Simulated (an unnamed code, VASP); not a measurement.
## BN in two plane-wave programs

One calculation is typed for both programs; each brings its own data sets. How far apart do they land? The structure shown is the end of the unnamed-code relaxation below.

Method: plane waves, with VASP 6.6.1 beside it; r2SCAN, in the unnamed code.

## Step 1: Starting point

It takes space group Fmm2 (No. 42, orthorhombic). The conventional cell has a = 2.502 Å, b = 7.364 Å, c = 4.332 Å, α = 90.00°, β = 90.00°, γ = 90.00°. Nearest to B lie 3 N at 1.44 Å. N has 3 B at 1.44 Å nearest. Farther neighbours and most contacts between anions are not listed.

## Step 2: unnamed code: relaxation, r2SCAN

The unnamed code runs on its PAW soft_1 files.

This run makes the geometry at which the two programs are then compared.

input.yaml reads:

```yaml
crystal:
  lattice:
    - [0.0, 3.5470278606, 2.2062207037]
    - [1.2749553882, 0.0, 2.2062207037]
    - [1.2749553882, 3.5470278606, 0.0]
  atoms:
    - { symbol: B, position: [7.59567e-05, 7.59567e-05, 0.9999240433] }
    - { symbol: "N", position: [0.6666240433, 0.6666240433, 0.3333759567] }
kpoints:
  mp_grid: { grid: [8, 8, 8] }
hamiltonian:
  xc: r2scan
  pseudopotentials: { kind: paw, paw: { folder: soft_1 } }
scf:
  occupations: { method: gaussian, width: 0.02 }
output:
  forces: true
  stress: true
  eigenvalues: true
basis:
  ecutwfc: 600.0
relax:
  adjacent_minimum: "off"
  f_tol: 0.001
  max_steps: 60
  cell: { stress_tol: 0.02, fix: [volume] }
```

On the command line:

```
$ dft run input.yaml --threads 4 --pin off --max-ram 9216MiB --backend cpu --events-out ev --progress --plain --runs-dir out
```

Numbers of over 12 decimals in the logs are rounded to 6 here.

The log of the run:

```text
Engine: dft, aarch64-unknown-linux-gnu
Pseudopotentials: kind: paw
Pseudopotential: B, paw, valence charge 3, recommended cutoff 500 eV (meta_gga), soft_1/B.paw
Pseudopotential: N, paw, valence charge 5, recommended cutoff 500 eV (meta_gga), soft_1/N.paw
Functional definition: r2SCAN
  parameter k0 = 0.174
  parameter k1 = 0.065
  parameter a1 = 4.9479
  exchange = r2scan_x(k0 = k0, k1 = k1, a1 = a1)
  correlation = r2scan_c
Crystal: 2 atoms, lattice volume = 19.954 Å³
Basis set: ecut = 600 eV, 671 PW (Γ), exchange–correlation on 144×96×128 points (64 copies of the dense FFT grid, shifted against one another)
Bands: 8, of which v1, the nominal top of the filled ones, is band 4 counted from 1 (3 counted from 0)
Symmetry: 4 space group operations
Space group: Fmm2 (ITA 42), of the structure as read, at distance tolerance 2.7e-5 Å
k-points: 95 of 512 (time reversal used)
Non-local potential: B, projectors of the file, l = 0: 2, l = 1: 2, l = 2: 1
Non-local potential: N, projectors of the file, l = 0: 2, l = 1: 2, l = 2: 1
PAW form: soft (Blöchl's): semilocal exchange-correlation on the pseudo side does not see the compensation charge
PAW frozen core: B, regenerated for the run's functional (the file was generated under x = pbe(κ = 0.804, μ = 0.219515), c = pbe(β = 0.066725))
PAW frozen core: N, regenerated for the run's functional (the file was generated under x = pbe(κ = 0.804, μ = 0.219515), c = pbe(β = 0.066725))
PAW one-centre angular grid: B, 302 points (default); XC on 223 of its mesh's 2233 points in the sphere
PAW one-centre angular grid: N, 302 points (default); XC on 160 Gauss nodes
Initial density: superposition of atomic densities (chi_scale 0.1, normalization cell, long waves kept (reshape's long-wave potential 0.01 eV rms))
Initial wavefunctions: pseudopotential atomic-orbital guess
Functional: x = r2scan, c = r2scan; τ floored in thin density (d = 2e-4 eV/Å³)
SCF iter   1: F=—  HF=-544.956240 eV  |F-HF|=—  |Δ(HF+E_count)|=         —  Δρ=1.29e-1  dr2=3.36e0  dr2_τ=5.73e-1  ethr=3.10e-3  ⟨swp⟩=4.8  Hψ=5322  notcnv=0
preconditioner: auto → none  [insulator: Δε(μ)=5.666 eV  Ē_g=20.162 eV  σ=0.020 eV  W_gap=1.00  n_scr=2 (ndim 8)  ℏωp=23.5 eV  f_vac=0.000  D(μ)=0.00/eV (n_scr^D=0)  ε∞_Penn≈2.4]
SCF iter   2: F=—  HF=-544.109306 eV  |F-HF|=—  |Δ(HF+E_count)|=   8.47e-1  Δρ=6.03e-2  dr2=3.54e-1  dr2_τ=1.21e-1  ethr=3.10e-3  ⟨swp⟩=3.0  Hψ=2512  notcnv=0
SCF iter   3: F=—  HF=-544.075889 eV  |F-HF|=—  |Δ(HF+E_count)|=   3.34e-2  Δρ=2.31e-2  dr2=5.43e-2  dr2_τ=4.51e-3  ethr=3.10e-3  ⟨swp⟩=2.2  Hψ=1592  notcnv=0
SCF iter   4: F=—  HF=-544.082321 eV  |F-HF|=—  |Δ(HF+E_count)|=   6.43e-3  Δρ=9.43e-3  dr2=9.67e-3  dr2_τ=4.95e-4  ethr=6.79e-4  ⟨swp⟩=2.2  Hψ=1382  notcnv=0
SCF iter   5: F=—  HF=-544.083473 eV  |F-HF|=—  |Δ(HF+E_count)|=   1.15e-3  Δρ=1.85e-3  dr2=3.51e-4  dr2_τ=1.39e-5  ethr=1.21e-4  ⟨swp⟩=3.3  Hψ=1608  notcnv=0
SCF iter   6: F=—  HF=-544.083591 eV  |F-HF|=—  |Δ(HF+E_count)|=   1.19e-4  Δρ=2.39e-4  dr2=6.83e-6  dr2_τ=2.69e-7  ethr=4.39e-6  ⟨swp⟩=2.8  Hψ=1352  notcnv=0
SCF iter   7: F=—  HF=-544.083593 eV  |F-HF|=—  |Δ(HF+E_count)|=   1.23e-6  Δρ=1.27e-5  dr2=2.17e-8  dr2_τ=9.97e-10  ethr=1.25e-9  ⟨swp⟩=4.7  Hψ=4806  notcnv=0
SCF iter   8: F=-544.083593 eV  HF=-544.083593 eV  |F-HF|=5.68e-12  |Δ(HF+E_count)|=   1.31e-8  Δρ=9.49e-7  dr2=1.16e-10  dr2_τ=4.82e-12  ethr=2.71e-10  ⟨swp⟩=2.1  Hψ=2594  notcnv=0
SCF 1 converged in 8 iterations: F = -544.083593 eV  dr2 = 1.16e-10
  greatest PAW one-centre occupation: 0.803 electrons in one spin orbital (limit 2), on the N atom at site 1 (counted from 0), in its partial waves of l = 0
relax step   1: F+E_penalty+E_count = -544.08359262 eV  Δ(F+E_penalty+E_count) = +0.000e0 eV  max|allowed force component| = 1.688e-3 eV/Å  Δτ_max = 0.0000 Å  P = -12.516 GPa  Ω = 19.954 Å³  fix = [volume]  reactions: volume -12.516 GPa  (8 SCF iters, dr2 threshold 1.00e-7 eV, accepted)
[...]
relax step   2: F+E_penalty+E_count = -544.12005577 eV  Δ(F+E_penalty+E_count) = -3.646e-2 eV  max|allowed force component| = 3.387e-3 eV/Å  Δτ_max = 0.0000 Å  P = -5.465 GPa  Ω = 19.954 Å³  energy of the carried Pulay correction = -1.163e-18 eV  fix = [volume]  reactions: volume -5.465 GPa  (5 SCF iters, dr2 threshold 2.00e-7 eV, accepted)
[...]
relax step   3: F+E_penalty+E_count = -544.12669845 eV  Δ(F+E_penalty+E_count) = -6.643e-3 eV  max|allowed force component| = 3.030e-3 eV/Å  Δτ_max = 0.0001 Å  P = -0.704 GPa  Ω = 19.954 Å³  energy of the carried Pulay correction = +3.721e-17 eV  fix = [volume]  reactions: volume -0.704 GPa  (5 SCF iters, dr2 threshold 2.00e-7 eV, accepted)
[...]
relax step   4: F+E_penalty+E_count = -544.12669887 eV  Δ(F+E_penalty+E_count) = -4.172e-7 eV  max|allowed force component| = 1.083e-3 eV/Å  Δτ_max = 0.0000 Å  P = -0.739 GPa  Ω = 19.954 Å³  energy of the carried Pulay correction = +3.953e-17 eV  fix = [volume]  reactions: volume -0.739 GPa  (3 SCF iters, dr2 threshold 3.23e-9 eV, accepted)
[...]
relax step   5: F+E_penalty+E_count = -544.12669888 eV  Δ(F+E_penalty+E_count) = -1.403e-8 eV  max|allowed force component| = 3.980e-4 eV/Å  Δτ_max = 0.0000 Å  P = -0.738 GPa  Ω = 19.954 Å³  energy of the carried Pulay correction = +3.721e-17 eV  fix = [volume]  reactions: volume -0.738 GPa  (3 SCF iters, dr2 threshold 7.33e-11 eV, accepted)
[...]
relax step   6: F+E_penalty+E_count = -544.12668264 eV  Δ(F+E_penalty+E_count) = +1.624e-5 eV  max|allowed force component| = 3.979e-4 eV/Å  Δτ_max = 0.0000 Å  P = -0.740 GPa  Ω = 19.954 Å³  fix = [volume]  reactions: volume -0.740 GPa  stress off target by 4.01e-3 GPa on what of the cell is left free  SCF on the basis re-selected at this cell (its energy is not comparable with the rows above)  (5 SCF iters)
basis re-selected at this cell: Δ(F+E_penalty+E_count) = +1.624e-5 eV, ΔP = -0.002 GPa vs the last step (what re-selecting the basis moved, of the pressure what is left beyond the Pulay correction that the steps carried, after the strain that the cell walked since its last selection, with what the two solves' SCF thresholds leave and, on support functions, any second-order correction that the steps lacked; it is no measure of the basis error at this ecutwfc). The dense FFT grid was sized anew with the basis: this SCF ran on 36×20×32 points, the steps before it on 36×24×32, so part of this shift can come from that change (see relax.cell in the input reference). [rest of the remark cut]
SCF converged after 5 iterations
Free energy (F): -544.126683 eV
Harris-Foulkes:  -544.126683 eV  (|F-HF|=9.21e-12)
Internal energy: -544.126683 eV  (E = F + TS)
E sigma→0 (E₀):  -544.126683 eV
Fermi energy:    5.781074 eV
--- Per-component energies (eV) ---
  E_band       = -32.228237
  E_kinetic    = 181.561198
  E_local      = -385.563670  (includes V_loc(G=0)·N_el)
  E_nonlocal   = 42.473355
  E_hartree    = 135.862684
  E_xc         = -90.579829
  E_vxc        = -125.003152  (∫ρ·V_xc dr)
  E_paw        = -210.183023  (= ΣΔE_a)
  E_vpaw       = -24.602034  (= ΣTr[D̂ρ^β])
  E_aug_tail   = 0.000026  (compensation charges beyond the density's cutoff)
  E_vtau       = 7.180661  (kinetic-family band-sum trace: ∫τ·v_τ [+ j·A + Jᵃ·Aᵃ] dr)
  E_ewald      = -217.649416
  E_core_change = -0.048007  (= ΣΔE_core)
  E_smearing   = -0.000000  (= −TS)
  E_closure    = 0.000000  (closes the sum)
  Σ components = -544.126683   (vs F -544.126683, Δ=0.00e0)
--- Forces (eV/Å), atoms counted from 1 ---
  atom   1  B      0.00000000     0.00000000    -0.00039883
  atom   2  N      0.00000000     0.00000000     0.00039699
  max |Σ_I F_I| component: 1.84e-6 eV/Å
--- Stress (GPa, compression-positive) ---
       -0.742530       0.000000       0.000000
        0.000000      -0.735701       0.000000
        0.000000       0.000000      -0.740915
  P = ⅓ Tr σ = -0.7397 GPa (-7.397 kbar)
--- Band table (eV; the first three rows and the last of 95) ---
  k-point 0: bands = ["-15.2896", "-1.2870", "2.1088", "2.1091", "8.4718", "15.8894", "15.9342", "17.5814"]
  k-point 1: bands = ["-14.9708", "-0.9417", "0.8508", "1.5429", "9.1489", "15.7448", "16.4789", "17.2593"]
  k-point 2: bands = ["-14.0639", "-1.8485", "0.0742", "0.4230", "10.8016", "13.8451", "15.4404", "20.6277"]
  k-point 94: bands = ["-12.0726", "-5.8547", "-0.8106", "2.8989", "9.7647", "13.5928", "16.1657", "17.6224"]
--- Relaxed structure (5 steps of the walk, 5 accepted, 1 SCFs on fresh bases) ---
  F+E_penalty+E_count = -544.12668264 eV   max|allowed force component| = 3.979e-4 eV/Å   (the final SCF, on the basis selected at the relaxed cell)
  cell:  # Å, volume = 19.9544 Å³
    - [0.0, 3.681889, 2.165875]
    - [1.251136, 0.0, 2.165875]
    - [1.251136, 3.681889, 0.0]
  atoms:
    - { symbol: B, position: [5.1621732420341105e-5, 5.1621732420341105e-5, 0.999948] }
    - { symbol: N, position: [0.666648, 0.666648, 0.333352] }
```

The job ended after 13 s (4 threads of Arm Neoverse V1, shared host; peak memory 0.45 GiB).

## Step 3: VASP: single point, r2SCAN, pair 1

The same cell, functional, mesh and smearing now go to VASP, with its own data sets.

Lines of VASP's logs that name or quote its potential files are left out.

INCAR reads:

```
SYSTEM = BN
PREC = Accurate
ENCUT = 660
EDIFF = 1E-06
NELM = 120
ISMEAR = 0
SIGMA = 0.02
LREAL = .FALSE.
ALGO = Normal
METAGGA = R2SCAN
LASPH = .TRUE.
NBANDS = 10
LORBIT = 11
LWAVE = .FALSE.
LCHARG = .FALSE.
ISIF = 2
GGA_COMPAT = .FALSE.
EFERMI = MIDGAP
LMIXTAU = .TRUE.
```

POSCAR reads:

```
BN
1.0
    0.0000000000      3.6818889175      2.1658752761
    1.2511357065      0.0000000000      2.1658752761
    1.2511357065      3.6818889175      0.0000000000
B N
1 1
Direct
    0.0000516217      0.0000516217      0.9999483783
    0.6666483783      0.6666483783      0.3333516217
```

KPOINTS reads:

```
Automatic mesh
0
Gamma
8 8 8
0 0 0
```

Potentials, in the order of the species: B and N (PBE family, release 64).

On the command line:

```
$ mpirun -np 1 vasp_std
```

The log of the run:

```text
[banner, memory and clock lines left out]
running    1 mpi-ranks, on    1 nodes
 distrk:  each k-point on    1 cores,    1 groups
 distr:  one band on    1 cores,    1 groups

 POSCAR found type information on POSCAR B N
 POSCAR found :  2 types and       2 ions
|                                                                             |
|               ----> ADVICE to this user running VASP <----                  |
|                                                                             |
|     You enforced a specific xc type in the INCAR file but a different       |
|     [... a line on the potential file left out ...]
|     I HOPE YOU KNOW WHAT YOU ARE DOING!                                     |
|                                                                             |

 LDA part: xc-table for (None), standard interpolation
 POSCAR, INCAR and KPOINTS ok, starting setup
 FFT: planning ... GRIDC
 FFT: planning ... GRID_SOFT
 FFT: planning ... GRID
 WAVECAR not read
 entering main loop
       N       E                     dE             d eps       ncg     rms          rms(c)
DAV:   1     0.207164930612E+02    0.20716E+02   -0.53025E+03  1900   0.919E+02
DAV:   2    -0.221731756164E+02   -0.42890E+02   -0.40711E+02  2348   0.206E+02
DAV:   3    -0.234043075695E+02   -0.12311E+01   -0.12282E+01  2334   0.343E+01
DAV:   4    -0.234093424760E+02   -0.50349E-02   -0.50343E-02  2280   0.220E+00
DAV:   5    -0.234093596413E+02   -0.17165E-04   -0.17165E-04  2254   0.115E-01    0.779E+00
DAV:   6    -0.194280348866E+02    0.39813E+01   -0.36701E+00  2460   0.130E+01    0.417E+00
DAV:   7    -0.192435246053E+02    0.18451E+00   -0.66262E-01  2346   0.657E+00    0.196E+00
DAV:   8    -0.200422264047E+02   -0.79870E+00   -0.46859E-01  2050   0.610E+00    0.140E+00
DAV:   9    -0.192426763187E+02    0.79955E+00   -0.25594E-01  1922   0.531E+00    0.359E-01
DAV:  10    -0.192543254593E+02   -0.11649E-01   -0.58126E-02  1904   0.215E+00    0.184E-01
DAV:  11    -0.192674955253E+02   -0.13170E-01   -0.32423E-02  1904   0.157E+00    0.810E-02
DAV:  12    -0.192931628430E+02   -0.25667E-01   -0.11598E-02  1926   0.954E-01    0.719E-02
DAV:  13    -0.192948516799E+02   -0.16888E-02   -0.98915E-04  2042   0.301E-01    0.295E-02
DAV:  14    -0.192949254059E+02   -0.73726E-04   -0.79344E-05  2158   0.872E-02    0.633E-03
DAV:  15    -0.192949213481E+02    0.40578E-05   -0.14561E-05  1990   0.369E-02    0.375E-03
DAV:  16    -0.192949307398E+02   -0.93917E-05   -0.40773E-06  1992   0.209E-02    0.158E-03
DAV:  17    -0.192949298323E+02    0.90756E-06   -0.95027E-07  2110   0.741E-03
   1 F= -.19294930E+02 E0= -.19294930E+02  d E =0.000000E+00
```

(Part 1 of 2 ends here.)

[Lines on the potential files, build, host, timing and source positions are cut from VASP's logs without a mark.]

[Logs are printed without paths, hosts, clocks, repeated set-up lines and the standing remarks that a program may print on its own settings, such as how far it seeks lower states.]

[Hosts, paths, dates, database ids (printed as entryN), source tags and the programs' standing remarks are cut or masked in the printed files.]

[VASP runs that did not converge can be left out without a line of their own.]
